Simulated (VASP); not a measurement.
# K2InBiF6 (I4mm) in VASP: single point with PBE+D3(BJ)

Aim: the single point of K2InBiF6 with PBE+D3(BJ).

Everything below comes from runs of VASP 6.6.1. Logs are shortened: lines on timing, memory, paths and dates and some standing lists are left out, and cuts for length are marked.

### 1 The cell of the first run

The structure is tetragonal, space group I4mm (No. 107). Conventional cell: a = 6.687 Å, b = 6.687 Å, c = 9.896 Å, α = 90.00°, β = 90.00°, γ = 90.00°. K (site symmetry 2mm) has 4 F at 2.80 Å as nearest neighbours. In (site symmetry 4mm) is surrounded by 6 F at 2.55 to 2.70 Å. Bi (site symmetry 4mm) is surrounded by 6 F at 2.19 to 2.42 Å. F (site symmetry m) has 1 Bi at 2.26 Å and 1 In at 2.55 Å as nearest neighbours. Around F (site symmetry 4mm) lie 1 Bi at 2.19 Å. Around F (site symmetry 4mm) lie 1 Bi at 2.42 Å and 1 In at 2.58 Å.

The cell comes from a database or a generator and needn't be the stable form of this composition.

### 2 Single point, PBE+D3(BJ) (mode 4 (-96.4 1/cm) frozen in at 0.15 Å; cell and atoms relaxed)

Input file INCAR:

```
PREC = Accurate
ENCUT = 520
EDIFF = 1E-7
ISMEAR = 0
SIGMA = 0.05
LREAL = F
LASPH = T
NELM = 100
ALGO = Fast
ISIF = 2
LWAVE = F
LCHARG = F
GGA = PE
IVDW = 12
NBANDS = 55
```

Input file KPOINTS:

```
Automatic mesh
0
Gamma
  6 6 6
```

Input file POSCAR:

```
K2InBiF6
1.0
    0.0000000000      4.7287338856      4.9480756163
    4.7287338856      0.0000000000      4.9480756163
    4.7287338856      4.7287338856      0.0000000000
K In Bi F
2 1 1 6
Direct
    0.6945569790      0.6945569790      0.8054430210
    0.1945569790      0.1945569790      0.3054430210
    0.4939886986      0.4939886986      0.5060113014
   -0.0006558287     -0.0006558287      0.0006558287
    0.8079880185      0.2778926706      0.1920119815
    0.2207864874      0.2207864874      0.7792135126
    0.2778926706      0.8079880185      0.7221073294
    0.2778926706      0.8079880185      0.1920119815
    0.8079880185      0.2778926706      0.7221073294
    0.7545031839      0.7545031839      0.2454968161
```

Potentials or basis: VASP PAW PBE potentials, release 64 (K_sv, In_d, Bi_d, F).

Launch:

```bash
cat potpaw_PBE.64/K_sv/POTCAR potpaw_PBE.64/In_d/POTCAR potpaw_PBE.64/Bi_d/POTCAR potpaw_PBE.64/F/POTCAR > POTCAR
mpirun -np 1 vasp_std > vasp.out
```

OUTCAR:

```text
PREC = Accurate
   ENCUT = 520
   EDIFF = 1E-7
   ISMEAR = 0
   LREAL = F
   LASPH = T
   NELM = 100
   ISIF = 2
   GGA = PE
   IVDW = 12
 IVDW          = 12

 ion  position               nearest neighbor table
   1  0.695  0.695  0.805-   5 2.80   7 2.80   8 2.80   9 2.80   4 3.86   4 3.86   3 3.89   3 3.89

   2  0.195  0.195  0.305-   5 2.80   7 2.80   8 2.80   9 2.80   4 3.86   4 3.86   3 3.89   3 3.89

   3  0.494  0.494  0.506-   5 2.55   7 2.55   8 2.55   9 2.55  10 2.58   6 2.70   2 3.89   2 3.89
                             1 3.89   1 3.89
   4  0.999  0.999  0.001-   6 2.19   5 2.26   7 2.26   8 2.26   9 2.26  10 2.42   1 3.86   1 3.86
                             2 3.86   2 3.86
   5  0.808  0.278  0.192-   4 2.26   3 2.55   1 2.80   2 2.80
   6  0.221  0.221  0.779-   4 2.19   3 2.70
   7  0.278  0.808  0.722-   4 2.26   3 2.55   1 2.80   2 2.80
   8  0.278  0.808  0.192-   4 2.26   3 2.55   1 2.80   2 2.80
   9  0.808  0.278  0.722-   4 2.26   3 2.55   1 2.80   2 2.80
  10  0.755  0.755  0.245-   4 2.42   3 2.58

  LATTYP: Found a body centered tetragonal cell.
 ALAT       =     6.6874395939
 C/A-ratio  =     1.4798116818

  Lattice vectors:

 A1 = (  -4.7287338856,   0.0000000000,   4.9480756163)
 A2 = (   4.7287338856,   0.0000000000,   4.9480756163)
 A3 = (   0.0000000000,   4.7287338856,  -4.9480756163)

Analysis of symmetry for initial positions (statically):
=====================================================================
 Subroutine PRICEL returns:
 Original cell was already a primitive cell.

 Routine SETGRP: Setting up the symmetry group for a
 body centered tetragonal supercell.

 Subroutine GETGRP returns: Found  8 space group operations
 (whereof  8 operations were pure point group operations)
 out of a pool of 16 trial point group operations.

The static configuration has the point symmetry C_4v.

Analysis of symmetry for dynamics (positions and initial velocities):
=====================================================================
 Subroutine PRICEL returns:
 Original cell was already a primitive cell.

 Routine SETGRP: Setting up the symmetry group for a
 body centered tetragonal supercell.

 Subroutine GETGRP returns: Found  8 space group operations
 (whereof  8 operations were pure point group operations)
 out of a pool of 16 trial point group operations.

The dynamic configuration has the point symmetry C_4v.
[... 123 lines left out ...]
   POTIM  = 0.5000    time-step for ionic-motion
   TEBEG  =    0.0;   TEEND  =   0.0 temperature during run
   PSTRESS=    0.0 pullay stress
   NELECT =      88.0000    total number of electrons
   NUPDOWN=      -1.0000    fix difference up-down
   EMIN   =  10.00;   EMAX   =-10.00  energy-range for DOS
   EFERMI =   0.00;   METHOD = LEGACY
   ISMEAR =     0;   SIGMA  =   0.05  broadening in eV -4-tet -1-fermi 0-gaus
   EFERMI_NEDOS =   21; number of points for ismear=-14 and -15
   IALGO  =     68    algorithm
   IMIX   =      4    mixing-type and parameters
     AMIX     =   0.40;   BMIX     =  1.00
     AMIX_MAG =   1.60;   BMIX_MAG =  1.00
  volume/ion in A,a.u.               =      22.13       149.33
  Fermi-wavevector in a.u.,A,eV,Ry     =   1.203881  2.275006 19.719337  1.449330
  Thomas-Fermi vector in A             =   2.339622
   LORBIT       =      0    0 simple, 1 ext, 2 COOP (PROOUT), +10 PAW based schemes
   GGA     = PE    functional components
   LHFCALC =     F    Hartree Fock is set to
   AEXX    =    0.0000 exact exchange contribution
   IVDW    =    12    specifies the selected vdW correction
   LEPSILON=     F    determine dielectric tensor
   LRPA    =     F    only Hartree local field effects (RPA)
 non-spin polarized calculation
 RMM-DIIS sequential band-by-band and
 Gauss-broadening in eV      SIGMA  =   0.05
  energy-cutoff  :      520.00
  volume of cell :      221.29
 maximum number of plane-waves:      5996
 NGX is ok and might be reduce to    54
   NGX = 25   NGY = 25   NGZ = 25

 number of electron      88.0000004 magnetization

 Free energy of the ion-electron system (eV)
  ---------------------------------------------------
  ext. energy  EPLUGINS =         0.00000000
  ---------------------------------------------------
  free energy    TOTEN  =       -43.17314823 eV

  energy without entropy =      -43.17314823  energy(sigma->0) =      -43.17314823

 E-fermi :   1.4552     XC(G=0):  -7.8918

 val. band max:        1.2567244191   @ k =   0.0000   0.0000   0.0000
 cond. band min:       3.8870205143   @ k =   0.5000   0.0000   0.5000
 fundamental gap:      2.6302960953
 Fermi energy:         1.4552470298

 k-point     1 :       0.0000    0.0000    0.0000
  band No.  band energies     occupation
      1     -28.6658      2.00000
      2     -28.6598      2.00000
      3     -22.5924      2.00000
      4     -22.4389      2.00000
      5     -21.9951      2.00000
      6     -21.9951      2.00000
[... 1381 lines left out ...]
     54       8.2841      0.00000
     55       8.5611      0.00000

 [... further k-points ...]

------------------------ aborting loop because EDIFF is reached ----------------------------------------

 Edisp (eV)   -1.22735

 E8    (eV) :    -0.5480

  FORCE on cell =-STRESS in cart. coord.  units (eV):
  Direction    XX          YY          ZZ          XY          YZ          ZX
  --------------------------------------------------------------------------------------
  -------------------------------------------------------------------------------------
  Total      -0.09883    -0.09883    -0.06666     0.00000     0.00000    -0.00000
  in kB      -0.71552    -0.71552    -0.48261     0.00000     0.00000    -0.00000
  external pressure =       -0.64 kB  Pullay stress =        0.00 kB

 VOLUME and BASIS-vectors are now :
 -----------------------------------------------------------------------------
  energy-cutoff  :      520.00
  volume of cell :      221.29
      direct lattice vectors                 reciprocal lattice vectors
     0.000000000  4.728733886  4.948075616    -0.105736549  0.105736549  0.101049385
     4.728733886  0.000000000  4.948075616     0.105736549 -0.105736549  0.101049385
     4.728733886  4.728733886  0.000000000     0.105736549  0.105736549 -0.101049385

 POSITION                                       TOTAL-FORCE (eV/Angst)
 -----------------------------------------------------------------------------------
      7.09310      7.09310      6.87344         0.000000     -0.000000      0.009417
      2.36437      2.36437      1.92537         0.000000     -0.000000      0.009417
      4.72873      4.72873      4.88859         0.000000     -0.000000     -0.007260
      4.72873      4.72873      9.88966         0.000000     -0.000000     -0.068527
      2.22205      4.72873      5.37302         0.027263     -0.000000      0.000129
      4.72873      4.72873      2.18494         0.000000     -0.000000      0.056885
      7.23541      4.72873      5.37302        -0.027263     -0.000000      0.000129
      4.72873      2.22205      5.37302         0.000000      0.027263      0.000129
      4.72873      7.23541      5.37302         0.000000     -0.027263      0.000129
      4.72873      4.72873      7.46668         0.000000     -0.000000     -0.000447
 -----------------------------------------------------------------------------------
    total drift:                                0.000084      0.000084     -0.005762

  FREE ENERGIE OF THE ION-ELECTRON SYSTEM (eV)
  ---------------------------------------------------
  free  energy   TOTEN  =       -44.4005024891 eV

  energy  without entropy=      -44.4005024891  energy(sigma->0) =      -44.40050249
```

It took 21 min on 1 thread of AMD EPYC 9R14 (Zen 4), shared host; peak memory 0.57 GiB.

What came out:

```
Free energy                : -44.4005 eV
Pressure                   : -0.1 GPa
Largest force              : 0.069 eV/Å
Band gap on the k mesh     : 2.63 eV, indirect (least direct gap 2.85 eV)
Dispersion energy per atom : -0.123 eV
```

Forces in eV/Å, atoms in the order of the input:
```
K    0.000  0.000  0.009
K    0.000  0.000  0.009
In   0.000  0.000 -0.007
Bi   0.000  0.000 -0.069
F    0.027  0.000  0.000
F    0.000  0.000  0.057
F   -0.027  0.000  0.000
F    0.000  0.027  0.000
F    0.000 -0.027  0.000
F    0.000  0.000  0.000
```

Caveat: spin-orbit coupling is left out, which as a rule narrows the gap of such compounds by several tenths of an eV. A k mesh can miss the band edges.
